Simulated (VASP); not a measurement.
# SnBr3: convergence with the smearing and plane-wave cutoff, part 3 of 5

Aim: find what the smearing and plane-wave cutoff change for SnBr3, and what they cost. The series runs use r2SCAN, on a cell relaxed with PBE. The cell is invented: it takes the structure of a Materials Project entry for BaBr3 (space group 194 there), with some of its atoms replaced by other elements, volume scaled by an estimate. It may not be a known or stable phase.

VASP 6.6.1, plane waves and PAW; the level of theory is named at each step.

Still holding for the runs below: The k-mesh is coarse for a metal.

So far. Step 6 (Smearing: ISMEAR = 0, SIGMA = 0.1): Against the run before the energy at zero width stays within 0.01 meV an atom; the pressure moves by +0.02 GPa, after 16 cycles in 2.2 min. The entropy term T·S comes to 3.82 meV an atom in size.

## 7. Smearing: ISMEAR = 0, SIGMA = 0.2

Level of this step: r2SCAN; plane waves and PAW (Sn_d, Br); invented cell (VASP).

Contents of INCAR:

```
SYSTEM = SnBr3
PREC = Accurate
ENCUT = 400
EDIFF = 1E-06
NELM = 100
ISMEAR = 0
SIGMA = 0.2
LREAL = .FALSE.
ALGO = Normal
METAGGA = R2SCAN
LASPH = .TRUE.
NBANDS = 43
LORBIT = 11
LWAVE = .FALSE.
LCHARG = .FALSE.
KPAR = 4
ISIF = 2
```

Contents of POSCAR:

```
SnBr3
1.0
    6.5935221951     -0.0000000151      0.0000000000
   -3.2967606235      5.7101574583      0.0000000000
    0.0000000000      0.0000000000      5.9317189009
Sn Br
2 6
Direct
    0.6666666700      0.3333333300      0.2500000000
    0.3333333300      0.6666666700      0.7500000000
    0.3413663704      0.1706831802      0.7500000000
    0.8293168198      0.1706831802      0.7500000000
    0.8293168198      0.6586336296      0.7500000000
    0.6586336296      0.8293168198      0.2500000000
    0.1706831802      0.8293168198      0.2500000000
    0.1706831802      0.3413663704      0.2500000000
```

Contents of KPOINTS:

```
Automatic mesh
0
Gamma
4 4 4
0 0 0
```

PAW data sets: Sn_d and Br (PBE family, release 64).

Launch:

```console
> mpirun -np 4 vasp_std
```

The program printed:

```text
[... set-up lines as in an earlier step ...]
 entering main loop
       N       E                     dE             d eps       ncg     rms          rms(c)
DAV:   1     0.555512766349E+03    0.55551E+03   -0.27764E+04  1048   0.153E+03
DAV:   2    -0.316707055962E+02   -0.58718E+03   -0.56968E+03  1112   0.396E+02
DAV:   3    -0.138746353638E+03   -0.10708E+03   -0.10270E+03  1294   0.165E+02
DAV:   4    -0.145397214960E+03   -0.66509E+01   -0.64906E+01  1114   0.440E+01
[...]
DAV:  14    -0.130641322367E+03    0.15322E-05   -0.19506E-06   847   0.804E-03    0.300E-03
DAV:  15    -0.130641320816E+03    0.15505E-05   -0.40051E-07   570   0.434E-03    0.121E-03
DAV:  16    -0.130641320850E+03   -0.34077E-07   -0.62013E-08   570   0.216E-03
   1 F= -.13064132E+03 E0= -.13057598E+03  d E =-.130685E+00
```

The job ended after 2.3 min (4 MPI ranks of AMD EPYC 7R43, shared host; peak memory 1.2 GiB).

From OUTCAR (step 7):

```text
  Total       -0.4188828     -0.4188828     -0.8758225     -0.0000000     -0.0000000      0.0000000
  in kB       -3.0050865     -3.0050863     -6.2831956     -0.0000002     -0.0000000      0.0000000
  external PRESSURE =      -4.0977895 kB  Pullay stress =       0.0000000 kB

 POSITION                                       TOTAL-FORCE (eV/Angst)
 -----------------------------------------------------------------------------------
      3.29676      1.90339      1.48293         0.000000     -0.000000      0.000000
      0.00000      3.80677      4.44879        -0.000000     -0.000000      0.000000
      1.68811      0.97463      4.44879         0.001945      0.001123      0.000000
      4.90542      0.97463      4.44879        -0.001945      0.001123      0.000000
      3.29676      3.76090      4.44879        -0.000000     -0.002246      0.000000
      1.60866      4.73553      1.48293        -0.001945     -0.001123      0.000000
     -1.60866      4.73553      1.48293         0.001945     -0.001123      0.000000
      0.00000      1.94926      1.48293         0.000000      0.002246      0.000000
 -----------------------------------------------------------------------------------
    total drift:                               -0.000031      0.000018     -0.000000

  FREE ENERGIE OF THE ION-ELECTRON SYSTEM (eV)
  ---------------------------------------------------
  free  energy   TOTEN  =      -130.6413208501 eV

  energy  without entropy=     -130.5106357530  energy(sigma->0) =     -130.57597830

[... 2 parts as in an earlier step ...]

[... 1 further part left out ...]
[key lines of the parts left out:]
E-fermi :   2.6225
```

Against the run before the energy at zero width moves by +0.23 meV an atom and the pressure by +0.07 GPa, after 16 cycles in 2.3 min. The entropy term T·S comes to 16.34 meV an atom in size.

## 8. Smearing: ISMEAR = 0, SIGMA = 0.5

Edit INCAR of step 7 so:

```diff
@@ -6,3 +6,3 @@
 ISMEAR = 0
-SIGMA = 0.2
+SIGMA = 0.5
 LREAL = .FALSE.
```

POSCAR is that of step 7.

KPOINTS is that of step 7.

Launch:

```console
> mpirun -np 4 vasp_std
```

The program printed:

```text
[... set-up lines as in an earlier step ...]
 entering main loop
       N       E                     dE             d eps       ncg     rms          rms(c)
DAV:   1     0.555474690429E+03    0.55547E+03   -0.27764E+04  1048   0.153E+03
DAV:   2    -0.317699002408E+02   -0.58724E+03   -0.56959E+03  1112   0.396E+02
DAV:   3    -0.139010378639E+03   -0.10724E+03   -0.10288E+03  1294   0.165E+02
DAV:   4    -0.145724476967E+03   -0.67141E+01   -0.65417E+01  1114   0.441E+01
[...]
DAV:  14    -0.130953497073E+03    0.18392E-05   -0.19206E-06   815   0.833E-03    0.293E-03
DAV:  15    -0.130953495464E+03    0.16091E-05   -0.42780E-07   570   0.422E-03    0.105E-03
DAV:  16    -0.130953495455E+03    0.85793E-08   -0.67868E-08   570   0.205E-03
   1 F= -.13095350E+03 E0= -.13061450E+03  d E =-.677995E+00
```

Run time: 2.2 min. Hardware: 4 MPI ranks; peak memory 1.2 GiB.

From OUTCAR (step 8):

```text
  Total        0.4727117      0.4727116     -1.4015797      0.0000000      0.0000000      0.0000000
  in kB        3.3912576      3.3912572    -10.0550047      0.0000003      0.0000000      0.0000000
  external PRESSURE =      -1.0908300 kB  Pullay stress =       0.0000000 kB

 POSITION                                       TOTAL-FORCE (eV/Angst)
 -----------------------------------------------------------------------------------
      3.29676      1.90339      1.48293        -0.000000      0.000000      0.000000
      0.00000      3.80677      4.44879        -0.000000     -0.000000      0.000000
      1.68811      0.97463      4.44879         0.010673      0.006162     -0.000000
      4.90542      0.97463      4.44879        -0.010673      0.006162      0.000000
      3.29676      3.76090      4.44879        -0.000000     -0.012324      0.000000
      1.60866      4.73553      1.48293        -0.010673     -0.006162      0.000000
     -1.60866      4.73553      1.48293         0.010673     -0.006162      0.000000
      0.00000      1.94926      1.48293         0.000000      0.012324      0.000000
 -----------------------------------------------------------------------------------
    total drift:                               -0.000031      0.000018     -0.000000

  FREE ENERGIE OF THE ION-ELECTRON SYSTEM (eV)
  ---------------------------------------------------
  free  energy   TOTEN  =      -130.9534954551 eV

  energy  without entropy=     -130.2755003278  energy(sigma->0) =     -130.61449789

[... 2 parts as in an earlier step ...]

[... 1 further part left out ...]
[key lines of the parts left out:]
E-fermi :   2.7000
```

Against the run before the energy at zero width moves by -4.81 meV an atom and the pressure by +0.30 GPa, after 16 cycles in 2.2 min. The entropy term T·S comes to 84.75 meV an atom in size.

## 9. Smearing: ISMEAR = 2, SIGMA = 0.01

Edit INCAR of step 8 so:

```diff
@@ -5,4 +5,4 @@
 NELM = 100
-ISMEAR = 0
-SIGMA = 0.5
+ISMEAR = 2
+SIGMA = 0.01
 LREAL = .FALSE.
```

POSCAR is that of step 8.

KPOINTS is that of step 8.

Launch:

```console
> mpirun -np 4 vasp_std
```

The program printed:

```text
[... set-up lines as in an earlier step ...]
 entering main loop
       N       E                     dE             d eps       ncg     rms          rms(c)
DAV:   1     0.555522453338E+03    0.55552E+03   -0.27764E+04  1048   0.153E+03
DAV:   2    -0.316505009986E+02   -0.58717E+03   -0.56968E+03  1112   0.395E+02
DAV:   3    -0.138689011325E+03   -0.10704E+03   -0.10268E+03  1294   0.165E+02
DAV:   4    -0.145327587529E+03   -0.66386E+01   -0.64986E+01  1114   0.440E+01
[...]
DAV:  14    -0.130576212402E+03    0.14531E-05   -0.20035E-06   858   0.799E-03    0.307E-03
DAV:  15    -0.130576210865E+03    0.15371E-05   -0.39968E-07   573   0.447E-03    0.125E-03
DAV:  16    -0.130576210904E+03   -0.39446E-07   -0.61441E-08   570   0.223E-03
   1 F= -.13057621E+03 E0= -.13057625E+03  d E =0.155506E-03
```

The job ended after 2.4 min (4 MPI ranks; peak memory 1.2 GiB).

From OUTCAR (step 9):

```text
  Total       -0.6062748     -0.6062747     -0.9130102     -0.0000000      0.0000000      0.0000000
  in kB       -4.3494462     -4.3494458     -6.5499815     -0.0000004      0.0000000      0.0000000
  external PRESSURE =      -5.0829578 kB  Pullay stress =       0.0000000 kB

 POSITION                                       TOTAL-FORCE (eV/Angst)
 -----------------------------------------------------------------------------------
      3.29676      1.90339      1.48293        -0.000000     -0.000000     -0.000000
      0.00000      3.80677      4.44879         0.000000      0.000000     -0.000000
      1.68811      0.97463      4.44879        -0.007661     -0.004423      0.000000
      4.90542      0.97463      4.44879         0.007661     -0.004423      0.000000
      3.29676      3.76090      4.44879         0.000000      0.008846      0.000000
      1.60866      4.73553      1.48293         0.007661      0.004423     -0.000000
     -1.60866      4.73553      1.48293        -0.007661      0.004423     -0.000000
      0.00000      1.94926      1.48293        -0.000000     -0.008846     -0.000000
 -----------------------------------------------------------------------------------
    total drift:                               -0.000031      0.000018     -0.000000

  FREE ENERGIE OF THE ION-ELECTRON SYSTEM (eV)
  ---------------------------------------------------
  free  energy   TOTEN  =      -130.5762109044 eV

  energy  without entropy=     -130.5763664105  energy(sigma->0) =     -130.57624978

[... 2 parts as in an earlier step ...]

[... 1 further part left out ...]
[key lines of the parts left out:]
E-fermi :   2.5949
```

Against the first of the series the energy at zero width moves by -0.01 meV an atom while the pressure stays within 0.01 GPa, after 16 cycles in 2.4 min. The entropy term T·S comes to 0.02 meV an atom in size.

## 10. Smearing: ISMEAR = 2, SIGMA = 0.05

Edit INCAR of step 9 so:

```diff
@@ -6,3 +6,3 @@
 ISMEAR = 2
-SIGMA = 0.01
+SIGMA = 0.05
 LREAL = .FALSE.
```

POSCAR is that of step 9.

KPOINTS is that of step 9.

Launch:

```console
> mpirun -np 4 vasp_std
```

The program printed:

```text
[... set-up lines as in an earlier step ...]
 entering main loop
       N       E                     dE             d eps       ncg     rms          rms(c)
DAV:   1     0.555522320105E+03    0.55552E+03   -0.27764E+04  1048   0.153E+03
DAV:   2    -0.316510189200E+02   -0.58717E+03   -0.56967E+03  1112   0.395E+02
DAV:   3    -0.138689100392E+03   -0.10704E+03   -0.10267E+03  1294   0.165E+02
DAV:   4    -0.145328659744E+03   -0.66396E+01   -0.64945E+01  1114   0.440E+01
[...]
DAV:  14    -0.130577143187E+03    0.15054E-05   -0.20074E-06   858   0.804E-03    0.302E-03
DAV:  15    -0.130577141619E+03    0.15683E-05   -0.40240E-07   573   0.447E-03    0.124E-03
DAV:  16    -0.130577141674E+03   -0.54761E-07   -0.62206E-08   570   0.223E-03
   1 F= -.13057714E+03 E0= -.13057664E+03  d E =-.199909E-02
```

Run time: 2.2 min. Hardware: 4 MPI ranks; peak memory 1.2 GiB.

OUTCAR, selected parts (step 10):

```text
  Total       -0.5936014     -0.5936013     -0.9160662     -0.0000000      0.0000000      0.0000000
  in kB       -4.2585266     -4.2585262     -6.5719055     -0.0000003      0.0000000      0.0000000
  external PRESSURE =      -5.0296527 kB  Pullay stress =       0.0000000 kB

 POSITION                                       TOTAL-FORCE (eV/Angst)
 -----------------------------------------------------------------------------------
      3.29676      1.90339      1.48293        -0.000000     -0.000000      0.000000
      0.00000      3.80677      4.44879        -0.000000      0.000000      0.000000
      1.68811      0.97463      4.44879        -0.008415     -0.004858      0.000000
      4.90542      0.97463      4.44879         0.008415     -0.004858      0.000000
      3.29676      3.76090      4.44879         0.000000      0.009717     -0.000000
      1.60866      4.73553      1.48293         0.008415      0.004858      0.000000
     -1.60866      4.73553      1.48293        -0.008415      0.004858     -0.000000
      0.00000      1.94926      1.48293        -0.000000     -0.009717     -0.000000
 -----------------------------------------------------------------------------------
    total drift:                               -0.000031      0.000018     -0.000000

  FREE ENERGIE OF THE ION-ELECTRON SYSTEM (eV)
  ---------------------------------------------------
  free  energy   TOTEN  =      -130.5771416739 eV

  energy  without entropy=     -130.5751425889  energy(sigma->0) =     -130.57664190

[... 2 parts as in an earlier step ...]

[... 1 further part left out ...]
[key lines of the parts left out:]
E-fermi :   2.6018
```

Against the run before the energy at zero width moves by -0.05 meV an atom and the pressure by +0.01 GPa, after 16 cycles in 2.2 min. The entropy term T·S comes to 0.25 meV an atom in size.

## 11. Smearing: ISMEAR = 2, SIGMA = 0.1

Edit INCAR of step 10 so:

```diff
@@ -6,3 +6,3 @@
 ISMEAR = 2
-SIGMA = 0.05
+SIGMA = 0.1
 LREAL = .FALSE.
```

POSCAR is that of step 10.

KPOINTS is that of step 10.

Launch:

```console
> mpirun -np 4 vasp_std
```

The program printed:

```text
[... set-up lines as in an earlier step ...]
 entering main loop
       N       E                     dE             d eps       ncg     rms          rms(c)
DAV:   1     0.555522339631E+03    0.55552E+03   -0.27764E+04  1048   0.153E+03
DAV:   2    -0.316513396084E+02   -0.58717E+03   -0.56967E+03  1112   0.396E+02
DAV:   3    -0.138688806638E+03   -0.10704E+03   -0.10268E+03  1294   0.165E+02
DAV:   4    -0.145328872056E+03   -0.66401E+01   -0.64850E+01  1114   0.440E+01
[...]
DAV:  14    -0.130578240416E+03    0.14995E-05   -0.19982E-06   858   0.801E-03    0.300E-03
DAV:  15    -0.130578238850E+03    0.15665E-05   -0.40176E-07   573   0.447E-03    0.125E-03
DAV:  16    -0.130578238909E+03   -0.59144E-07   -0.61944E-08   570   0.223E-03
   1 F= -.13057824E+03 E0= -.13057808E+03  d E =-.621574E-03
```

Run time: 2.3 min. Hardware: 4 MPI ranks; peak memory 1.2 GiB.

OUTCAR, selected parts (step 11):

```text
  Total       -0.5865064     -0.5865063     -0.9442164     -0.0000000      0.0000000      0.0000000
  in kB       -4.2076267     -4.2076263     -6.7738563     -0.0000003      0.0000000      0.0000000
  external PRESSURE =      -5.0630364 kB  Pullay stress =       0.0000000 kB

 POSITION                                       TOTAL-FORCE (eV/Angst)
 -----------------------------------------------------------------------------------
      3.29676      1.90339      1.48293         0.000000      0.000000      0.000000
      0.00000      3.80677      4.44879         0.000000     -0.000000      0.000000
      1.68811      0.97463      4.44879        -0.009309     -0.005375     -0.000000
      4.90542      0.97463      4.44879         0.009309     -0.005375      0.000000
      3.29676      3.76090      4.44879         0.000000      0.010749     -0.000000
      1.60866      4.73553      1.48293         0.009309      0.005375      0.000000
     -1.60866      4.73553      1.48293        -0.009309      0.005375      0.000000
      0.00000      1.94926      1.48293        -0.000000     -0.010749     -0.000000
 -----------------------------------------------------------------------------------
    total drift:                               -0.000031      0.000018     -0.000000

  FREE ENERGIE OF THE ION-ELECTRON SYSTEM (eV)
  ---------------------------------------------------
  free  energy   TOTEN  =      -130.5782389090 eV

  energy  without entropy=     -130.5776173352  energy(sigma->0) =     -130.57808352

[... 2 parts as in an earlier step ...]

[... 1 further part left out ...]
[key lines of the parts left out:]
E-fermi :   2.6166
```

Against the run before the energy at zero width moves by -0.18 meV an atom while the pressure stays within 0.01 GPa, after 16 cycles in 2.3 min. The entropy term T·S comes to 0.08 meV an atom in size.

## 12. Smearing: ISMEAR = 2, SIGMA = 0.2

Edit INCAR of step 11 so:

```diff
@@ -6,3 +6,3 @@
 ISMEAR = 2
-SIGMA = 0.1
+SIGMA = 0.2
 LREAL = .FALSE.
```

POSCAR is that of step 11.

KPOINTS is that of step 11.

Launch:

```console
> mpirun -np 4 vasp_std
```

The program printed:

```text
[... set-up lines as in an earlier step ...]
 entering main loop
       N       E                     dE             d eps       ncg     rms          rms(c)
DAV:   1     0.555522234472E+03    0.55552E+03   -0.27764E+04  1048   0.153E+03
DAV:   2    -0.316534687771E+02   -0.58718E+03   -0.56967E+03  1112   0.396E+02
DAV:   3    -0.138687868708E+03   -0.10703E+03   -0.10270E+03  1294   0.165E+02
DAV:   4    -0.145328162369E+03   -0.66403E+01   -0.64867E+01  1114   0.440E+01
[...]
DAV:  14    -0.130575560390E+03    0.15054E-05   -0.20105E-06   858   0.801E-03    0.300E-03
DAV:  15    -0.130575558816E+03    0.15738E-05   -0.40897E-07   573   0.450E-03    0.124E-03
DAV:  16    -0.130575558872E+03   -0.55164E-07   -0.62771E-08   570   0.224E-03
   1 F= -.13057556E+03 E0= -.13057728E+03  d E =0.686574E-02
```

The job ended after 2.6 min (4 MPI ranks; peak memory 1.2 GiB).

From OUTCAR (step 12):

```text
  Total       -0.6618264     -0.6618263     -0.8219142     -0.0000001      0.0000000      0.0000000
  in kB       -4.7479762     -4.7479757     -5.8964548     -0.0000004      0.0000000      0.0000000
  external PRESSURE =      -5.1308022 kB  Pullay stress =       0.0000000 kB

 POSITION                                       TOTAL-FORCE (eV/Angst)
 -----------------------------------------------------------------------------------
      3.29676      1.90339      1.48293        -0.000000      0.000000      0.000000
      0.00000      3.80677      4.44879        -0.000000      0.000000      0.000000
      1.68811      0.97463      4.44879        -0.008363     -0.004828     -0.000000
      4.90542      0.97463      4.44879         0.008363     -0.004828     -0.000000
      3.29676      3.76090      4.44879         0.000000      0.009656      0.000000
      1.60866      4.73553      1.48293         0.008363      0.004828      0.000000
     -1.60866      4.73553      1.48293        -0.008363      0.004828      0.000000
      0.00000      1.94926      1.48293        -0.000000     -0.009656     -0.000000
 -----------------------------------------------------------------------------------
    total drift:                               -0.000031      0.000018     -0.000000

  FREE ENERGIE OF THE ION-ELECTRON SYSTEM (eV)
  ---------------------------------------------------
  free  energy   TOTEN  =      -130.5755588716 eV

  energy  without entropy=     -130.5824246163  energy(sigma->0) =     -130.57727531

[... 2 parts as in an earlier step ...]

[... 1 further part left out ...]
[key lines of the parts left out:]
E-fermi :   2.6202
```

Against the run before the energy at zero width moves by +0.10 meV an atom and the pressure by -0.01 GPa, after 16 cycles in 2.6 min. The entropy term T·S comes to 0.86 meV an atom in size.

(Continued in part 4 of 5.)

[Lines on the potential files, build, host, timing and source positions are cut from VASP's logs without a mark.]

[Logs are printed without paths, hosts, clocks, repeated set-up lines and the standing remarks that a program may print on its own settings, such as how far it seeks lower states.]

[Hosts, paths, dates, database ids (printed as entryN), source tags and the programs' standing remarks are cut or masked in the printed files.]

[A measured line is paired with the nearest computed mode of its activity, which favours agreement.]

[In band tables of VASP the shares of atoms and orbitals are scaled to a sum of 1 inside the atoms' spheres.]
